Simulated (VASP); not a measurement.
# Ta3Sn5O14 (a cell with a defect) (Stannomicrolite) in VASP: a series of runs, part 2 of 2

VASP 6.6.1. Earlier steps stand in the parts before.

### Step 3. Electric field gradients, r2SCAN

Contents of POSCAR:

```
Ta3Sn5O14
1.0
    0.0000000000      5.2350000000      5.2350000000
    5.2350000000      0.0000000000      5.2350000000
    5.2350000000      5.2350000000      0.0000000000
Sn Ta O
5 3 14
Direct
    0.1250000000      0.1250000000      0.1250000000
    0.6250000000      0.6250000000      0.6250000000
    0.1250000000      0.6250000000      0.6250000000
    0.6250000000      0.6250000000      0.1250000000
    0.6250000000      0.1250000000      0.6250000000
    0.6250000000      0.1250000000      0.1250000000
    0.1250000000      0.1250000000      0.6250000000
    0.1250000000      0.6250000000      0.1250000000
    0.5000000000      0.5000000000      0.5000000000
    0.7500000000      0.7500000000      0.7500000000
    0.8000000000      0.2000000000      0.2000000000
    0.4500000000      0.0500000000      0.4500000000
    0.2000000000      0.8000000000      0.8000000000
    0.0500000000      0.4500000000      0.0500000000
    0.2000000000      0.8000000000      0.2000000000
    0.4500000000      0.4500000000      0.0500000000
    0.8000000000      0.2000000000      0.8000000000
    0.0500000000      0.0500000000      0.4500000000
    0.4500000000      0.0500000000      0.0500000000
    0.2000000000      0.2000000000      0.8000000000
    0.0500000000      0.4500000000      0.4500000000
    0.8000000000      0.8000000000      0.2000000000
```

Contents of INCAR.step1:

```
SYSTEM = Ta3Sn5O14
PREC = Accurate ; ENCUT = 520
ISMEAR = -5 ; SIGMA = 0.1
LREAL = Auto ; LASPH = .TRUE.
NELM = 100 ; NELECT = 188.0
NBANDS = 110 ; GGA = PE
ALGO = Normal ; EDIFF = 1E-4
LWAVE = .TRUE. ; LCHARG = .FALSE.
```

Contents of INCAR.step2:

```
SYSTEM = Ta3Sn5O14
PREC = Accurate ; ENCUT = 520
EDIFF = 1E-8 ; ISMEAR = -5
SIGMA = 0.1 ; LREAL = Auto
LASPH = .TRUE. ; NELM = 100
ALGO = Normal ; ISIF = 2
LWAVE = .FALSE. ; LCHARG = .FALSE.
METAGGA = R2SCAN ; LMIXTAU = .TRUE.
LEFG = .TRUE. ; NELECT = 188.0
NBANDS = 110 ; ISTART = 1
```

Contents of KPOINTS:

```
regular mesh
0
G
  3 3 3
  0 0 0
```

Potentials or basis: VASP PAW PBE potentials, release 64 (Sn_d, Ta_pv, O).

Run with:

```sh
$ cat potpaw_PBE.64/Sn_d/POTCAR potpaw_PBE.64/Ta_pv/POTCAR potpaw_PBE.64/O/POTCAR > POTCAR
$ cp INCAR.step1 INCAR
$ mpirun -np 1 vasp_std > vasp.out
$ cp INCAR.step2 INCAR
$ mpirun -np 1 vasp_std > vasp.out
```

OUTCAR:

```text
SYSTEM = Ta3Sn5O14
   PREC = Accurate
   ENCUT = 520
   EDIFF = 1E-8
   ISMEAR = -5
   LREAL = Auto
   LASPH = .TRUE.
   NELM = 100
   ISIF = 2
   METAGGA = R2SCAN
   NELECT = 188.0
   ISTART = 1

 ion  position               nearest neighbor table
   1  0.125  0.125  0.125-  11 2.01  14 2.01  15 2.01  18 2.01  19 2.01  20 2.01   3 3.70   5 3.70
                             3 3.70   4 3.70   4 3.70   5 3.70
   2  0.625  0.625  0.625-   9 2.27  10 2.27  12 2.60  13 2.60  16 2.60  17 2.60  21 2.60  22 2.60
                             5 3.70   3 3.70   4 3.70   4 3.70   5 3.70   3 3.70
   3  0.125  0.625  0.625-   9 2.27  10 2.27  13 2.60  14 2.60  15 2.60  18 2.60  20 2.60  21 2.60
                             2 3.70   1 3.70   4 3.70   1 3.70   5 3.70   2 3.70   4 3.70   5 3.70
   4  0.625  0.625  0.125-   9 2.27  10 2.27  11 2.60  14 2.60  15 2.60  16 2.60  19 2.60  22 2.60
                             2 3.70   2 3.70   3 3.70   5 3.70   1 3.70   5 3.70   1 3.70   3 3.70
   5  0.625  0.125  0.625-   9 2.27  10 2.27  11 2.60  12 2.60  17 2.60  18 2.60  19 2.60  20 2.60
                             2 3.70   1 3.70   4 3.70   2 3.70   3 3.70   4 3.70   1 3.70   3 3.70
   6  0.625  0.125  0.125-  11 2.01  12 2.01  16 2.01  17 2.01  19 2.01  22 2.01
   7  0.125  0.125  0.625-  12 2.01  13 2.01  17 2.01  18 2.01  20 2.01  21 2.01
   8  0.125  0.625  0.125-  13 2.01  14 2.01  15 2.01  16 2.01  21 2.01  22 2.01
   9  0.500  0.500  0.500-   2 2.27   3 2.27   4 2.27   5 2.27
  10  0.750  0.750  0.750-   2 2.27   3 2.27   4 2.27   5 2.27
  11  0.800  0.200  0.200-   1 2.01   6 2.01   5 2.60   4 2.60
  12  0.450  0.050  0.450-   6 2.01   7 2.01   2 2.60   5 2.60
  13  0.200  0.800  0.800-   7 2.01   8 2.01   2 2.60   3 2.60
  14  0.050  0.450  0.050-   1 2.01   8 2.01   4 2.60   3 2.60
  15  0.200  0.800  0.200-   1 2.01   8 2.01   4 2.60   3 2.60
  16  0.450  0.450  0.050-   6 2.01   8 2.01   2 2.60   4 2.60
  17  0.800  0.200  0.800-   6 2.01   7 2.01   2 2.60   5 2.60
  18  0.050  0.050  0.450-   1 2.01   7 2.01   5 2.60   3 2.60
  19  0.450  0.050  0.050-   1 2.01   6 2.01   5 2.60   4 2.60
  20  0.200  0.200  0.800-   1 2.01   7 2.01   5 2.60   3 2.60
  21  0.050  0.450  0.450-   7 2.01   8 2.01   2 2.60   3 2.60
  22  0.800  0.800  0.200-   6 2.01   8 2.01   2 2.60   4 2.60

  LATTYP: Found a face centered cubic cell.
 ALAT       =    10.4700000000

  Lattice vectors:

 A1 = (   0.0000000000,   5.2350000000,   5.2350000000)
 A2 = (   5.2350000000,   0.0000000000,   5.2350000000)
 A3 = (   5.2350000000,   5.2350000000,   0.0000000000)

Analysis of symmetry for initial positions (statically):
=====================================================================
 Subroutine PRICEL returns:
 Original cell was already a primitive cell.

 Routine SETGRP: Setting up the symmetry group for a
 face centered cubic supercell.

 Subroutine GETGRP returns: Found 12 space group operations
 (whereof  6 operations were pure point group operations)
 out of a pool of 48 trial point group operations.

The static configuration has the point symmetry C_3v.
 The point group associated with its full space group is D_3d.

Analysis of symmetry for dynamics (positions and initial velocities):
=====================================================================
 Subroutine PRICEL returns:
 Original cell was already a primitive cell.

 Routine SETGRP: Setting up the symmetry group for a
 face centered cubic supercell.
[... 171 lines left out ...]
  ext. energy  EPLUGINS =         0.00000000
  ---------------------------------------------------
  free energy    TOTEN  =      -393.19186966 eV

  energy without entropy =     -393.19186966  energy(sigma->0) =     -393.19186966

 E-fermi :   6.8766     XC(G=0): -11.8617

 val. band max:        6.8327363159   @ k =   0.3333   0.3333   0.3333
 cond. band min:       7.9882161549   @ k =   0.3333   0.3333   0.3333
 fundamental gap:      1.1554798390
 Fermi energy:         6.8765754836

 k-point     1 :       0.0000    0.0000    0.0000
  band No.  band energies     occupation
      1     -31.3503      2.00000
      2     -31.2864      2.00000
      3     -31.2864      2.00000
      4     -31.1577      2.00000
      5     -31.1577      2.00000
      6     -31.1341      2.00000
[... 643 lines left out ...]
    105      10.0395      0.00000
    106      10.6475      0.00000
 [bands above 106 left out]

------------------------ aborting loop because EDIFF is reached ----------------------------------------

  FORCE on cell =-STRESS in cart. coord.  units (eV):
  Direction    XX          YY          ZZ          XY          YZ          ZX
  --------------------------------------------------------------------------------------
  -------------------------------------------------------------------------------------
  Total       20.3498779     20.3498779     20.3498779     -2.3962935     -2.3962935     -2.3962935
  in kB      113.6298247    113.6298247    113.6298247    -13.3804443    -13.3804443    -13.3804443
  external PRESSURE =     113.6298247 kB  Pullay stress =       0.0000000 kB

 VOLUME and BASIS-vectors are now :
 -----------------------------------------------------------------------------
  energy-cutoff  :      520.00
  volume of cell :      286.93
      direct lattice vectors                 reciprocal lattice vectors
     0.000000000  5.235000000  5.235000000    -0.095510984  0.095510984  0.095510984
     5.235000000  0.000000000  5.235000000     0.095510984 -0.095510984  0.095510984
     5.235000000  5.235000000  0.000000000     0.095510984  0.095510984 -0.095510984

 POSITION                                       TOTAL-FORCE (eV/Angst)
 -----------------------------------------------------------------------------------
      1.30875      1.30875      1.30875        -0.000000     -0.000000     -0.000000
      6.54375      6.54375      6.54375        -0.000000     -0.000000     -0.000000
      6.54375      3.92625      3.92625        -0.000000     -0.000000     -0.000000
      3.92625      3.92625      6.54375        -0.000000     -0.000000     -0.000000
      3.92625      6.54375      3.92625        -0.000000     -0.000000     -0.000000
      1.30875      3.92625      3.92625        -0.000000     -0.000000     -0.000000
[... 14 lines left out ...]
      4.71150      2.61750      2.61750        -1.114222      0.055215      0.055215
      5.23500      5.23500      8.37600        -0.055215     -0.055215      1.114222
 -----------------------------------------------------------------------------------
    total drift:                                0.000000      0.000000     -0.000000

  FREE ENERGIE OF THE ION-ELECTRON SYSTEM (eV)
  ---------------------------------------------------
  free  energy   TOTEN  =      -393.1918696611 eV

  energy  without entropy=     -393.1918696611  energy(sigma->0) =     -393.19186966

 Electric field gradients (V/A^2)
---------------------------------------------------------------------
 ion       V_xx      V_yy      V_zz      V_xy      V_xz      V_yz
---------------------------------------------------------------------
   1      -0.000    -0.000     0.000    18.378    18.378    18.378
   2       0.000     0.000    -0.000  -113.140  -113.140  -113.140
   3       9.917    -4.959    -4.959   107.830   107.830   -92.555
   4      -4.959    -4.959     9.917   -92.555   107.830   107.830
   5      -4.959     9.917    -4.959   107.830   -92.555   107.830
   6      25.532   -12.766   -12.766   -97.270   -97.270    50.243
[... 14 lines left out ...]
  21      10.327    -5.164    -5.164    -3.212    -3.212    -2.852
  22      -5.164    -5.164    10.327    -2.852    -3.212    -3.212
---------------------------------------------------------------------

 Electric field gradients after diagonalization (V/A^2)
 (convention: |V_zz| > |V_xx| > |V_yy|)
----------------------------------------------------------------------
 ion       V_xx      V_yy      V_zz     asymmetry (V_yy - V_xx)/ V_zz
----------------------------------------------------------------------
   1     -18.378   -18.378    36.757       0.000
   2     113.140   113.140  -226.281       0.000
   3     117.881    87.596  -205.477       0.147
   4     117.881    87.596  -205.477       0.147
   5     117.881    87.596  -205.477       0.147
   6    -106.186   -63.009   169.195       0.255
[... 14 lines left out ...]
  21      -9.079    -2.312    11.391       0.594
  22      -9.079    -2.312    11.391       0.594
----------------------------------------------------------------------

           NMR quadrupolar parameters

 Cq : quadrupolar parameter    Cq=e*Q*V_zz/h
 eta: asymmetry parameters     (V_yy - V_xx)/ V_zz
 Q  : nuclear electric quadrupole moment in mb (millibarn)
----------------------------------------------------------------------
 ion       Cq(MHz)       eta       Q (mb)
----------------------------------------------------------------------
   1       0.089       0.000       1.000
   2      -0.547       0.000       1.000
   3      -0.497       0.147       1.000
   4      -0.497       0.147       1.000
   5      -0.497       0.147       1.000
   6       0.409       0.255       1.000
[... 14 lines left out ...]
  21       0.028       0.594       1.000
  22       0.028       0.594       1.000
----------------------------------------------------------------------
```

Wall time 14 min (1 thread of Intel Xeon 6975P-C (Granite Rapids), shared host); peak memory 0.55 GiB.

What came out:

- Free energy: -393.1919 eV
- Largest force: 1.879 eV/Å
- Band gap on the k mesh: 1.16 eV, direct

Forces on the atoms (eV/Å):
```
Sn   0.000  0.000  0.000
Sn   0.000  0.000  0.000
Sn   0.000  0.000  0.000
Sn   0.000  0.000  0.000
Sn   0.000  0.000  0.000
Ta   0.000  0.000  0.000
Ta   0.000  0.000  0.000
Ta   0.000  0.000  0.000
O    0.112  0.112  0.112
O   -0.112 -0.112 -0.112
O   -0.806 -1.201 -1.201
O    0.055 -1.114  0.055
O    1.114 -0.055 -0.055
O    1.201  0.806  1.201
O   -1.201 -0.806 -1.201
O    0.055  0.055 -1.114
O   -0.055  1.114 -0.055
O    1.201  1.201  0.806
O    0.806  1.201  1.201
O   -1.201 -1.201 -0.806
O   -1.114  0.055  0.055
O   -0.055 -0.055  1.114
```

Electric field gradients, principal values (V/Å²):
```tsv
atom	Vxx	Vyy	Vzz
1 Sn	-18.378	-18.378	36.757
2 Sn	113.140	113.140	-226.281
3 Sn	87.596	117.881	-205.477
4 Sn	87.596	117.881	-205.477
5 Sn	87.596	117.881	-205.477
6 Ta	-63.009	-106.186	169.195
7 Ta	-63.009	-106.186	169.195
8 Ta	-63.009	-106.186	169.195
9 O	-2.309	-2.309	4.617
10 O	-2.309	-2.309	4.617
11 O	-12.405	-25.990	38.395
12 O	-2.312	-9.079	11.391
13 O	-2.312	-9.079	11.391
14 O	-12.405	-25.990	38.395
15 O	-12.405	-25.990	38.395
16 O	-2.312	-9.079	11.391
17 O	-2.312	-9.079	11.391
18 O	-12.405	-25.990	38.395
19 O	-12.405	-25.990	38.395
20 O	-12.405	-25.990	38.395
21 O	-2.312	-9.079	11.391
22 O	-2.312	-9.079	11.391
```

Caveat: the cell carries a net charge on a neutralising background, which shifts energy and pressure; the cell is charged against a uniform background, so pressure and absolute levels hang on convention; the PAW data sets were made with another functional, which shifts forces and pressure a little; spin-orbit coupling is left out, which moves the levels of the heavy elements. r2SCAN opens gaps a little over a GGA but as a rule still falls short of measured ones.
